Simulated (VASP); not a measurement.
# LaMg in VASP: a series of runs, part 2 of 3

VASP 6.6.1. The steps go on from the part before.

### 3 Single point, r2SCAN

POSCAR reads:

```
LaMg
1.0
    5.6154730000      0.0000000000      0.0000000000
    0.0000000000      3.8014590000      0.0000000000
    0.0000000000      0.0000000000      5.7890110000
La Mg
2 2
Direct
    0.7500000000      0.0000000000      0.7931030000
    0.2500000000      0.0000000000      0.1896228922
    0.2500000000      0.5000000000      0.6932410000
    0.7500000000      0.5000000000      0.3067590000
```

INCAR.step1 reads:

```
SYSTEM = LaMg
PREC = Accurate
ENCUT = 520
ISMEAR = -1
SIGMA = 0.1
LREAL = .False.
LASPH = .True.
NELM = 100
NBANDS = 21
GGA = PE
ALGO = Normal
EDIFF = 1E-4
LWAVE = .True.
LCHARG = .False.
```

INCAR.step2 reads:

```
SYSTEM = LaMg
PREC = Accurate
ENCUT = 520
EDIFF = 1E-6
ISMEAR = -1
SIGMA = 0.1
LREAL = .False.
LASPH = .True.
NELM = 100
ALGO = Normal
ISIF = 2
LWAVE = .False.
LCHARG = .False.
METAGGA = R2SCAN
LMIXTAU = .True.
NBANDS = 21
ISTART = 1
```

KPOINTS reads:

```
Automatic mesh
0
Gamma
  5 7 5
  0 0 0
```

Potentials or basis: VASP PAW PBE potentials, release 64 (La, Mg).

Launch:

```sh
$ cat potpaw_PBE.64/La/POTCAR potpaw_PBE.64/Mg/POTCAR > POTCAR
$ cp INCAR.step1 INCAR
$ mpirun -np 1 vasp_std > vasp.out
$ cp INCAR.step2 INCAR
$ mpirun -np 1 vasp_std > vasp.out
```

OUTCAR:

```text
SYSTEM = LaMg
   PREC = Accurate
   ENCUT = 520
   EDIFF = 1E-6
   ISMEAR = -1
   LREAL = .False.
   LASPH = .True.
   NELM = 100
   ISIF = 2
   METAGGA = R2SCAN
   ISTART = 1

 ion  position               nearest neighbor table
   1  0.750  0.000  0.793-   4 3.40   4 3.40   3 3.44   3 3.44   3 3.44   3 3.44   4 3.53   4 3.53
                             2 3.63   2 3.63
   2  0.250  0.000  0.190-   3 3.45   3 3.45   4 3.46   4 3.46   4 3.46   4 3.46   3 3.48   3 3.48
                             1 3.63   1 3.63
   3  0.250  0.500  0.693-   1 3.44   1 3.44   1 3.44   1 3.44   2 3.45   2 3.45   2 3.48   2 3.48
                             4 3.59   4 3.59
   4  0.750  0.500  0.307-   1 3.40   1 3.40   2 3.46   2 3.46   2 3.46   2 3.46   1 3.53   1 3.53
                             3 3.59   3 3.59

  LATTYP: Found a simple orthorhombic cell.
 ALAT       =     3.8014590000
 B/A-ratio  =     1.4771888898
 C/A-ratio  =     1.5228392572

  Lattice vectors:

 A1 = (   0.0000000000,  -3.8014590000,   0.0000000000)
 A2 = (   5.6154730000,   0.0000000000,   0.0000000000)
 A3 = (   0.0000000000,   0.0000000000,   5.7890110000)

Analysis of symmetry for initial positions (statically):
=====================================================================
 Subroutine PRICEL returns:
 Original cell was already a primitive cell.

 Routine SETGRP: Setting up the symmetry group for a
 simple orthorhombic supercell.

 Subroutine GETGRP returns: Found  4 space group operations
 (whereof  2 operations were pure point group operations)
 out of a pool of  8 trial point group operations.

The static configuration has the point symmetry C_1h.
 The point group associated with its full space group is C_2v.

Analysis of symmetry for dynamics (positions and initial velocities):
=====================================================================
 Subroutine PRICEL returns:
 Original cell was already a primitive cell.

 Routine SETGRP: Setting up the symmetry group for a
 simple orthorhombic supercell.

 Subroutine GETGRP returns: Found  4 space group operations
 (whereof  2 operations were pure point group operations)
 out of a pool of  8 trial point group operations.

The dynamic configuration has the point symmetry C_1h.
 The point group associated with its full space group is C_2v.

 Subroutine INISYM returns: Found  4 space group operations
 (whereof  2 operations are pure point group operations),
 and found     1 'primitive' translations

----------------------------------------------------------------------------------------

                                     Primitive cell

  volume of cell :     123.5780

  direct lattice vectors                    reciprocal lattice vectors
     5.615473000  0.000000000  0.000000000     0.178079389  0.000000000  0.000000000
     0.000000000  3.801459000  0.000000000     0.000000000  0.263056895  0.000000000
     0.000000000  0.000000000  5.789011000     0.000000000  0.000000000  0.172741078

  length of vectors
     5.615473000  3.801459000  5.789011000     0.178079389  0.263056895  0.172741078

  position of ions in fractional coordinates (direct lattice)
     0.750000000  0.000000000  0.793103000
     0.250000000  0.000000000  0.189622892
     0.250000000  0.500000000  0.693241000
     0.750000000  0.500000000  0.306759000

[... 32 lines left out ...]

 Following reciprocal coordinates:
            Coordinates               Weight
  0.000000  0.000000  0.000000      1.000000
  0.200000  0.000000  0.000000      2.000000
  0.400000  0.000000  0.000000      2.000000
  0.000000  0.142857  0.000000      2.000000
  0.200000  0.142857  0.000000      4.000000
  0.400000  0.142857  0.000000      4.000000
[... 16 lines left out ...]
  0.200000  0.428571  0.200000      8.000000
  0.400000  0.428571  0.200000      8.000000
 [... further k-points ...]
   k-points           NKPTS =     36   k-points in BZ     NKDIM =     36   number of bands    NBANDS=     21
   number of dos      NEDOS =    301   number of ions     NIONS =      4
   total plane-waves  NPLWV =  56448
   dimension x,y,z NGX =    42 NGY =   28 NGZ =   48
   dimension x,y,z NGXF=    84 NGYF=   56 NGZF=   96
   ions per type =               2   2
   NGX,Y,Z   is equivalent  to a cutoff of  12.43, 12.24, 13.78 a.u.
   NGXF,Y,Z  is equivalent  to a cutoff of  24.87, 24.49, 27.57 a.u.
 SYSTEM =  LaMg
   PREC   = accura    normal or accurate (medium, high low for compatibility)
   ISTART =      1    job   : 0-new  1-cont  2-samecut
   ICHARG =      0    charge: 1-file 2-atom 10-const
   ISPIN  =      1    spin polarized calculation?
   LNONCOLLINEAR =      F non collinear calculations
   LSORBIT =      F    spin-orbit coupling
   LASPH  =      T    aspherical Exc in radial PAW
   ENCUT  =  520.0 eV  38.22 Ry    6.18 a.u.  10.44  7.07 10.76*2*pi/ulx,y,z
   NELM   =    100;   NELMIN=  2; NELMDL=  0     # of ELM steps
   EDIFF  = 0.1E-05   stopping-criterion for ELM
   LREAL  =      F    real-space projection
   EDIFFG = 0.1E-04   stopping-criterion for IOM
   NSW    =      0    number of steps for IOM
   IBRION =     -1    ionic relax: 0-MD 1-quasi-New 2-CG
   NFREE  =      0    steps in history (QN), initial steepest desc. (CG)
   ISIF   =      2    stress and relaxation
   ISYM   =      2    0-nonsym 1-usesym 2-fastsym
   POTIM  = 0.5000    time-step for ionic-motion
   TEBEG  =    0.0;   TEEND  =   0.0 temperature during run
   PSTRESS=    0.0 pullay stress
   NELECT =      26.0000    total number of electrons
   NUPDOWN=      -1.0000    fix difference up-down
   EMIN   =  10.00;   EMAX   =-10.00  energy-range for DOS
   EFERMI =   0.00;   METHOD = LEGACY
   ISMEAR =    -1;   SIGMA  =   0.10  broadening in eV -4-tet -1-fermi 0-gaus
   EFERMI_NEDOS =   21; number of points for ismear=-14 and -15
   IALGO  =     38    algorithm
   IMIX   =      4    mixing-type and parameters
     AMIX     =   0.40;   BMIX     =  1.00
     AMIX_MAG =   1.60;   BMIX_MAG =  1.00
  volume/ion in A,a.u.               =      30.89       208.49
  Fermi-wavevector in a.u.,A,eV,Ry     =   0.973686  1.840000 12.899200  0.948064
  Thomas-Fermi vector in A             =   2.104085
   LORBIT       =      0    0 simple, 1 ext, 2 COOP (PROOUT), +10 PAW based schemes
   METAGGA = R2SCAN    functional components
   LHFCALC =     F    Hartree Fock is set to
   AEXX    =    0.0000 exact exchange contribution
   IVDW    =     0    specifies the selected vdW correction
   LEPSILON=     F    determine dielectric tensor
   LRPA    =     F    only Hartree local field effects (RPA)
 non-spin polarized calculation
  energy-cutoff  :      520.00
  volume of cell :      123.58
 maximum number of plane-waves:      3349
 NGX is ok and might be reduce to    42
   NGX = 21   NGY = 15   NGZ = 21

 number of electron      25.9999999 magnetization

 Free energy of the ion-electron system (eV)
  ---------------------------------------------------
  ext. energy  EPLUGINS =         0.00000000
  ---------------------------------------------------
  free energy    TOTEN  =       -68.29993252 eV

  energy without entropy =      -68.16165478  energy(sigma->0) =      -68.23079365

 E-fermi :   5.6021     XC(G=0):  -9.6516

 val. band max:        5.6008878584   @ k =   0.2000   0.1429   0.0000
 cond. band min:       5.6129985740   @ k =   0.0000   0.2857   0.2000
 fundamental gap:      0.0121107156
 Fermi energy:         5.6021010056

 k-point     1 :       0.0000    0.0000    0.0000
  band No.  band energies     occupation
      1     -28.5829      2.00000
      2     -28.4738      2.00000
      3     -12.1618      2.00000
      4     -12.0483      2.00000
      5     -11.6352      2.00000
      6     -11.5639      2.00000
[... 565 lines left out ...]
     20       7.5496      0.00000
     21       7.5971      0.00000

 [... further k-points ...]

------------------------ aborting loop because EDIFF is reached ----------------------------------------

  FORCE on cell =-STRESS in cart. coord.  units (eV):
  Direction    XX          YY          ZZ          XY          YZ          ZX
  --------------------------------------------------------------------------------------
  -------------------------------------------------------------------------------------
  Total        0.1701737      0.2987277      0.1753633      0.0000000      0.0000000      0.0000000
  in kB        2.2062873      3.8729777      2.2735692      0.0000000      0.0000000      0.0000000
  external PRESSURE =       2.7842781 kB  Pullay stress =       0.0000000 kB

 VOLUME and BASIS-vectors are now :
 -----------------------------------------------------------------------------
  energy-cutoff  :      520.00
  volume of cell :      123.58
      direct lattice vectors                 reciprocal lattice vectors
     5.615473000  0.000000000  0.000000000     0.178079389  0.000000000  0.000000000
     0.000000000  3.801459000  0.000000000     0.000000000  0.263056895  0.000000000
     0.000000000  0.000000000  5.789011000     0.000000000  0.000000000  0.172741078

 POSITION                                       TOTAL-FORCE (eV/Angst)
 -----------------------------------------------------------------------------------
      4.21160      0.00000      4.59128         0.000000      0.000000     -0.067173
      1.40387      0.00000      1.09773         0.000000      0.000000      0.371473
      1.40387      1.90073      4.01318         0.000000      0.000000     -0.247038
      4.21160      1.90073      1.77583         0.000000      0.000000     -0.057262
 -----------------------------------------------------------------------------------
    total drift:                                0.000000     -0.000000      0.003151

  FREE ENERGIE OF THE ION-ELECTRON SYSTEM (eV)
  ---------------------------------------------------
  free  energy   TOTEN  =       -68.2999325175 eV

  energy  without entropy=      -68.1616547822  energy(sigma->0) =      -68.23079365
```

Wall time 5.6 min (1 thread of Intel Xeon 6975P-C (Granite Rapids), shared host); peak memory 0.31 GiB.

What came out:

```yaml
Free_energy: -68.2999 eV
Pressure: 0.3 GPa
Largest_force: 0.371 eV/Å
Band_gap_on_the_k_mesh: zero (bands 13 and 14 overlap by 0.77 eV)
```

Forces on the atoms (eV/Å):
```
La   0.000  0.000 -0.067
La   0.000  0.000  0.371
Mg   0.000  0.000 -0.247
Mg   0.000  0.000 -0.057
```

Stress tensor (GPa, compression positive):
```
0.22 0.00 0.00
0.00 0.39 0.00
0.00 0.00 0.23
```

Caveat: the PAW data sets were made with another functional, which shifts forces and pressure a little; spin-orbit coupling is left out, which moves the levels of the heavy elements.

[end of part 2 of 3]

The gap in the log of VASP goes by the Fermi energy; the results here count the filled bands.